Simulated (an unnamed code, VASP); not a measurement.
**Zr3N4: VASP beside the unnamed code**

Wanted: the spread between two codes on one cell, functional and k mesh.

Main program and level: unnamed code; plane waves, with VASP 6.6.1 beside it; single point at PBE, spin-orbit coupling.

**1. Starting point**

The structure is cubic, space group I-43d (No. 220). Conventional cell: a = 6.740 Å, b = 6.740 Å, c = 6.740 Å, α = 90.00°, β = 90.00°, γ = 90.00°. Zr has 8 N at 2.19 to 2.49 Å nearest. Nearest to N lie 6 Zr at 2.19 to 2.49 Å. Farther neighbours and most contacts between anions are not listed.

Coordinates:

```
Zr N
1.0
    -3.37000    3.37000    3.37000
     3.37000   -3.37000    3.37000
     3.37000    3.37000   -3.37000
Zr N
6 8
Direct
  0.25000 0.62500 0.37500
  0.37500 0.25000 0.62500
  0.75000 0.87500 0.12500
  0.12500 0.75000 0.87500
  0.62500 0.37500 0.25000
  0.87500 0.12500 0.75000
  0.12600 0.12600 0.12600
  0.87400 0.50000 0.00000
  0.50000 0.00000 0.37400
  0.00000 0.87400 0.50000
  0.37400 0.50000 0.00000
  0.62600 0.62600 0.62600
  0.00000 0.37400 0.50000
  0.50000 0.00000 0.87400
```

**2. VASP: single point, PBE, spin-orbit coupling**

A single point gives forces, pressure and levels at one fixed geometry, so differences don't come from the geometry; what else differs is listed under the comparison.

Lines of VASP's logs that name or quote its potential files are left out.

The input, INCAR:

```
SYSTEM = Zr3N4
PREC = Accurate
ENCUT = 450
EDIFF = 1E-08
NELM = 100
ISMEAR = 0
SIGMA = 0.01
LREAL = .FALSE.
ALGO = Normal
GGA = PE
LNONCOLLINEAR = .TRUE.
MAGMOM = 0 0 0 0 0 0 0 0 0 0 0 0 0 0 0 0 0 0 0 0 0 0 0 0 0 0 0 0 0 0 0 0 0 0 0 0 0 0 0 0 0 0
NBANDS = 140
GGA_COMPAT = .FALSE.
LASPH = .TRUE.
LSORBIT = .TRUE.
LMAXMIX = 4
LORBIT = 11
LWAVE = .TRUE.
LCHARG = .FALSE.
KPAR = 8
```

The input, POSCAR:

```
Zr3N4
1.0
   -3.3700000000      3.3700000000      3.3700000000
    3.3700000000     -3.3700000000      3.3700000000
    3.3700000000      3.3700000000     -3.3700000000
Zr N
6 8
Direct
    0.2500000000      0.6250000000      0.3750000000
    0.3750000000      0.2500000000      0.6250000000
    0.7500000000      0.8750000000      0.1250000000
    0.1250000000      0.7500000000      0.8750000000
    0.6250000000      0.3750000000      0.2500000000
    0.8750000000      0.1250000000      0.7500000000
    0.1260000000      0.1260000000      0.1260000000
    0.8740000000      0.5000000000      0.0000000000
    0.5000000000      0.0000000000      0.3740000000
    0.0000000000      0.8740000000      0.5000000000
    0.3740000000      0.5000000000      0.0000000000
    0.6260000000      0.6260000000      0.6260000000
    0.0000000000      0.3740000000      0.5000000000
    0.5000000000      0.0000000000      0.8740000000
```

The input, KPOINTS:

```
Automatic mesh
0
Gamma
4 4 4
0 0 0
```

The projector-augmented-wave data sets are Zr_sv_GW and N_GW (PBE family, release 64).

The run is started by

```
$ mpirun -np 16 vasp_ncl
```

Numbers of over 12 decimals in the logs are rounded to 6 here.

Output:

```text
[banner, memory and clock lines left out]
running   16 mpi-ranks, on    1 nodes
 distrk:  each k-point on    2 cores,    8 groups
 distr:  one band on    1 cores,    2 groups

 POSCAR found type information on POSCAR ZrN
 POSCAR found :  2 types and      14 ions
|                                                                             |
|           W    W    AA    RRRRR   N    N  II  N    N   GGGG   !!!           |
|           W    W   A  A   R    R  NN   N  II  NN   N  G    G  !!!           |
|           W    W  A    A  R    R  N N  N  II  N N  N  G       !!!           |
|           W WW W  AAAAAA  RRRRR   N  N N  II  N  N N  G  GGG   !            |
|           WW  WW  A    A  R   R   N   NN  II  N   NN  G    G                |
|           W    W  A    A  R    R  N    N  II  N    N   GGGG   !!!           |
|                                                                             |
|     For optimal performance we recommend to set                             |
|       NCORE = 2 up to number-of-cores-per-socket                            |
|     NCORE specifies how many cores store one orbital (NPAR=cpu/NCORE).      |
|     This setting can greatly improve the performance of VASP for DFT.       |
|     The default, NCORE=1 might be grossly inefficient on modern             |
|     multi-core architectures or massively parallel machines. Do your        |
|     Unfortunately you need to use the default for GW and RPA                |
|     calculations (for HF NCORE is supported but not extensively tested      |
|     yet).                                                                   |
|                                                                             |

 LDA part: xc-table for (Slater+PW92), standard interpolation
 POSCAR, INCAR and KPOINTS ok, starting setup
 FFT: planning ... GRIDC
 FFT: planning ... GRID_SOFT
 FFT: planning ... GRID
 WAVECAR not read
 entering main loop
       N       E                     dE             d eps       ncg     rms          rms(c)
DAV:   1     0.107075947073E+04    0.10708E+04   -0.58252E+04  2800   0.149E+03
DAV:   2    -0.714271644668E+02   -0.11422E+04   -0.10815E+04  4200   0.615E+02
DAV:   3    -0.184526653377E+03   -0.11310E+03   -0.11188E+03  3792   0.183E+02
DAV:   4    -0.189275646185E+03   -0.47490E+01   -0.47294E+01  4024   0.459E+01
DAV:   5    -0.189446058330E+03   -0.17041E+00   -0.16998E+00  3824   0.706E+00    0.339E+01
DAV:   6    -0.150860819148E+03    0.38585E+02   -0.21192E+02  3752   0.586E+01    0.122E+01
DAV:   7    -0.150496487156E+03    0.36433E+00   -0.16103E+01  3840   0.238E+01    0.603E+00
DAV:   8    -0.150276201688E+03    0.22029E+00   -0.18174E+00  3696   0.784E+00    0.161E+00
DAV:   9    -0.150235695275E+03    0.40506E-01   -0.41383E-01  3912   0.227E+00    0.552E-01
DAV:  10    -0.150233682671E+03    0.20126E-02   -0.25508E-02  3716   0.997E-01    0.283E-01
DAV:  11    -0.150234530087E+03   -0.84742E-03   -0.21979E-02  3840   0.602E-01    0.177E-01
DAV:  12    -0.150233427988E+03    0.11021E-02   -0.45158E-03  3824   0.307E-01    0.372E-02
DAV:  13    -0.150233431612E+03   -0.36245E-05   -0.36043E-04  3680   0.869E-02    0.111E-02
DAV:  14    -0.150233436860E+03   -0.52475E-05   -0.58383E-05  4040   0.295E-02    0.109E-02
DAV:  15    -0.150233433975E+03    0.28845E-05   -0.84467E-06  3840   0.135E-02    0.384E-03
DAV:  16    -0.150233434100E+03   -0.12428E-06   -0.46670E-06  3832   0.749E-03    0.160E-03
DAV:  17    -0.150233434062E+03    0.38030E-07   -0.46183E-07  3824   0.334E-03    0.218E-04
DAV:  18    -0.150233434129E+03   -0.67859E-07   -0.30663E-08  3008   0.879E-04    0.178E-04
DAV:  19    -0.150233434148E+03   -0.18574E-07   -0.25750E-09  2184   0.459E-04    0.496E-05
DAV:  20    -0.150233434161E+03   -0.13097E-07   -0.12371E-09  2112   0.230E-04    0.192E-05
DAV:  21    -0.150233434165E+03   -0.37617E-08   -0.47388E-10  2064   0.180E-04
   1 F= -.15023343E+03 E0= -.15023343E+03  d E =-.269896E-25  mag=    -0.0000    -0.0000    -0.0000
 writing wavefunctions
```

Hardware: 16 MPI ranks of Intel Xeon 6975P-C (Granite Rapids), shared host.

From OUTCAR (step 2):

```text
ion  position               nearest neighbor table
   1  0.250  0.625  0.375-   8 2.19  13 2.19  12 2.19   9 2.19
   2  0.375  0.250  0.625-   9 2.19  10 2.19  11 2.19  12 2.19
   3  0.750  0.875  0.125-   7 2.19  10 2.19  11 2.19  14 2.19
   4  0.125  0.750  0.875-   8 2.19  13 2.19   7 2.19  14 2.19
   5  0.625  0.375  0.250-  13 2.19  14 2.19  11 2.19  12 2.19
   6  0.875  0.125  0.750-   8 2.19   9 2.19   7 2.19  10 2.19
   7  0.126  0.126  0.126-   3 2.19   4 2.19   6 2.19
   8  0.874  0.500  0.000-   1 2.19   4 2.19   6 2.19
   9  0.500  0.000  0.374-   2 2.19   6 2.19   1 2.19
  10  0.000  0.874  0.500-   2 2.19   3 2.19   6 2.19
  11  0.374  0.500  0.000-   2 2.19   3 2.19   5 2.19
  12  0.626  0.626  0.626-   2 2.19   1 2.19   5 2.19
  13  0.000  0.374  0.500-   1 2.19   4 2.19   5 2.19
  14  0.500  0.000  0.874-   3 2.19   5 2.19   4 2.19

  LATTYP: Found a body centered cubic cell.
 ALAT       =     6.7400000000

 Subroutine GETGRP returns: Found 24 space group operations
 (whereof  3 operations were pure point group operations)

The static configuration has the point symmetry C_3 .
 The point group associated with its full space group is T_d .

 Found     10 irreducible k-points:

   k-points           NKPTS =     10   k-points in BZ     NKDIM =     10   number of bands    NBANDS=    140

   dimension x,y,z NGX =    40 NGY =   40 NGZ =   40
   dimension x,y,z NGXF=    80 NGYF=   80 NGZF=   80

   ENCUT  =  450.0 eV  33.07 Ry    5.75 a.u.  10.10 10.10 10.10*2*pi/ulx,y,z

   NELECT =     112.0000    total number of electrons

 k-points in reciprocal lattice and weights: Automatic mesh
   0.00000000  0.00000000  0.00000000       0.016
   0.25000000  0.00000000  0.00000000       0.188
   0.50000000  0.00000000  0.00000000       0.094
   0.25000000  0.25000000  0.00000000       0.188
  -0.25000000 -0.25000000  0.00000000       0.188
   0.25000000  0.25000000  0.25000000       0.016
  -0.25000000 -0.25000000 -0.25000000       0.016
  -0.25000000  0.25000000  0.25000000       0.094
   0.50000000  0.50000000  0.25000000       0.188
   0.50000000  0.50000000  0.50000000       0.016

 average (electrostatic) potential at core
       1 -96.7565       2 -96.7565       3 -96.7565       4 -96.7565       5 -96.7565
       6 -96.7565       7 -56.4028       8 -56.4028       9 -56.4028      10 -56.4028
      11 -56.4028      12 -56.4028      13 -56.4028      14 -56.4028

 E-fermi :  10.5233

 k-point     1 :       0.0000    0.0000    0.0000
  band No.  band energies     occupation
    ...
    108      10.3764      1.00000
    109      10.4524      1.00000
    110      10.4524      1.00000
    111      10.4524      1.00000
    112      10.4524      1.00000
    113      11.1111      0.00000
    114      11.1111      0.00000
    115      11.1111      0.00000
    116      11.1111      0.00000
    117      11.9120      0.00000
    ...

 k-point     2 :       0.2500    0.0000    0.0000
  band No.  band energies     occupation
    ...
    108       9.5343      1.00000
    109       9.9033      1.00000
    110       9.9042      1.00000
    111      10.1260      1.00000
    112      10.1285      1.00000
    113      11.8212      0.00000
    114      11.8383      0.00000
    115      11.9294      0.00000
    116      11.9553      0.00000
    117      12.4400      0.00000
    ...

 k-point     3 :       0.5000    0.0000    0.0000
  band No.  band energies     occupation
    ...
    108       8.9051      1.00000
    109       9.5152      1.00000
    110       9.5152      1.00000
    111       9.5257      1.00000
    112       9.5257      1.00000
    113      12.6590      0.00000
    114      12.6590      0.00000
    115      12.7006      0.00000
    116      12.7006      0.00000
    117      12.7665      0.00000
    ...

  Total        4.8922804      4.8922804      4.8922804      0.0000000      0.0000000      0.0000000
  in kB       51.2002672     51.2002672     51.2002672      0.0000000      0.0000000      0.0000000
  external PRESSURE =      51.2002672 kB  Pullay stress =       0.0000000 kB

  energy-cutoff  :      450.00
  volume of cell :      153.09
      direct lattice vectors                 reciprocal lattice vectors
    -3.370000000  3.370000000  3.370000000     0.000000000  0.148367953  0.148367953
     3.370000000 -3.370000000  3.370000000     0.148367953  0.000000000  0.148367953
     3.370000000  3.370000000 -3.370000000     0.148367953  0.148367953  0.000000000

 POSITION                                       TOTAL-FORCE (eV/Angst)
 -----------------------------------------------------------------------------------
      2.52750     -0.00000      1.68500        -0.000000     -0.000000      0.000000
      1.68500      2.52750      0.00000        -0.000000     -0.000000      0.000000
      0.84250     -0.00000      5.05500        -0.000000     -0.000000      0.000000
      5.05500      0.84250      0.00000        -0.000000     -0.000000      0.000000
     -0.00000      1.68500      2.52750        -0.000000     -0.000000      0.000000
      0.00000      5.05500      0.84250        -0.000000     -0.000000      0.000000
      0.42462      0.42462      0.42462         0.190593      0.190593      0.190593
     -1.26038      1.26038      4.63038         0.190593     -0.190593     -0.190593
     -0.42462      2.94538      0.42462        -0.190593     -0.190593      0.190593
      4.63038     -1.26038      1.26038        -0.190593      0.190593     -0.190593
      0.42462     -0.42462      2.94538         0.190593     -0.190593     -0.190593
      2.10962      2.10962      2.10962         0.190593      0.190593      0.190593
      2.94538      0.42462     -0.42462        -0.190593      0.190593     -0.190593
      1.26038      4.63038     -1.26038        -0.190593     -0.190593      0.190593
 -----------------------------------------------------------------------------------
    total drift:                                0.000002      0.000002      0.000002

  FREE ENERGIE OF THE ION-ELECTRON SYSTEM (eV)
  ---------------------------------------------------
  free  energy   TOTEN  =      -150.2334341649 eV

  energy  without entropy=     -150.2334341649  energy(sigma->0) =     -150.23343416

 Spin-Orbit-Coupling matrix elements
 Ion:    1  E_soc:     -0.2642665
 Ion:    2  E_soc:     -0.2642665
 Ion:    3  E_soc:     -0.2642665
 Ion:    4  E_soc:     -0.2642665
 Ion:    5  E_soc:     -0.2642665
 Ion:    6  E_soc:     -0.2642665
 Ion:    7  E_soc:     -0.0001493
 Ion:    8  E_soc:     -0.0001493
 Ion:    9  E_soc:     -0.0001493
 Ion:   10  E_soc:     -0.0001493
 Ion:   11  E_soc:     -0.0001493
 Ion:   12  E_soc:     -0.0001493
 Ion:   13  E_soc:     -0.0001493
 Ion:   14  E_soc:     -0.0001493

 total charge
# of ion       s       p       d       f       tot
--------------------------------------------------
    1        2.271   5.780   1.028   0.034   9.113
    2        2.271   5.780   1.028   0.034   9.113
    3        2.271   5.780   1.028   0.034   9.113
    4        2.271   5.780   1.028   0.034   9.113
    5        2.271   5.780   1.028   0.034   9.113
    6        2.271   5.780   1.028   0.034   9.113
    7        1.229   2.420   0.000   0.000   3.649
    8        1.229   2.420   0.000   0.000   3.649
    9        1.229   2.420   0.000   0.000   3.649
   10        1.229   2.420   0.000   0.000   3.649
   11        1.229   2.420   0.000   0.000   3.649
   12        1.229   2.420   0.000   0.000   3.649
   13        1.229   2.420   0.000   0.000   3.649
   14        1.229   2.420   0.000   0.000   3.649
--------------------------------------------------
tot         23.458  54.044   6.166   0.204  83.871

 magnetization (x)
# of ion       s       p       d       f       tot
--------------------------------------------------
    1       -0.000   0.000   0.000   0.000  -0.000
    2       -0.000   0.000  -0.000  -0.000  -0.000
    3        0.000  -0.000  -0.000  -0.000   0.000
    4        0.000   0.000  -0.000  -0.000  -0.000
    5        0.000   0.000   0.000   0.000   0.000
    6        0.000   0.000   0.000   0.000   0.000
    7       -0.000  -0.000   0.000   0.000  -0.000
    8        0.000   0.000   0.000   0.000   0.000
    9        0.000   0.000   0.000   0.000   0.000
   10       -0.000  -0.000   0.000   0.000  -0.000
   11       -0.000  -0.000   0.000   0.000  -0.000
   12        0.000   0.000   0.000   0.000   0.000
   13        0.000   0.000   0.000   0.000   0.000
   14       -0.000  -0.000   0.000   0.000  -0.000
--------------------------------------------------
tot          0.000  -0.000  -0.000   0.000  -0.000

 magnetization (y)
# of ion       s       p       d       f       tot
--------------------------------------------------
    1        0.000   0.000   0.000   0.000   0.000
    2       -0.000   0.000   0.000   0.000  -0.000
    3        0.000   0.000  -0.000   0.000   0.000
    4        0.000  -0.000  -0.000  -0.000   0.000
    5       -0.000   0.000  -0.000   0.000  -0.000
    6       -0.000   0.000  -0.000   0.000  -0.000
    7       -0.000  -0.000   0.000   0.000  -0.000
    8       -0.000  -0.000   0.000   0.000  -0.000
    9        0.000   0.000   0.000   0.000   0.000
   10        0.000   0.000   0.000   0.000   0.000
   11        0.000   0.000   0.000   0.000   0.000
   12        0.000   0.000   0.000   0.000   0.000
   13       -0.000  -0.000   0.000   0.000  -0.000
   14       -0.000  -0.000   0.000   0.000  -0.000
--------------------------------------------------
tot          0.000   0.000  -0.000   0.000  -0.000

 magnetization (z)
# of ion       s       p       d       f       tot
--------------------------------------------------
    1        0.000   0.000   0.000   0.000   0.000
    2        0.000  -0.000  -0.000  -0.000  -0.000
    3       -0.000   0.000   0.000   0.000   0.000
    4        0.000   0.000  -0.000   0.000   0.000
    5       -0.000   0.000   0.000   0.000  -0.000
    6        0.000  -0.000  -0.000  -0.000   0.000
    7       -0.000  -0.000   0.000   0.000  -0.000
    8       -0.000  -0.000   0.000   0.000  -0.000
    9       -0.000  -0.000   0.000   0.000  -0.000
   10       -0.000  -0.000   0.000   0.000  -0.000
   11        0.000   0.000   0.000   0.000   0.000
   12        0.000   0.000   0.000   0.000   0.000
   13        0.000   0.000   0.000   0.000   0.000
   14        0.000   0.000   0.000   0.000   0.000
--------------------------------------------------
tot          0.000  -0.000   0.000   0.000   0.000

[... 3 further parts left out ...]
```

The run ends at a pressure of 5.12 GPa, with forces up to 0.33 eV/Å.

(Continued in part 2 of 2.)

[Lines on the potential files, build, host, timing and source positions are cut from VASP's logs without a mark.]

[Logs are printed without paths, hosts, clocks, repeated set-up lines and the standing remarks that a program may print on its own settings, such as how far it seeks lower states.]

[Hosts, paths, dates, database ids (printed as entryN), source tags and the programs' standing remarks are cut or masked in the printed files.]
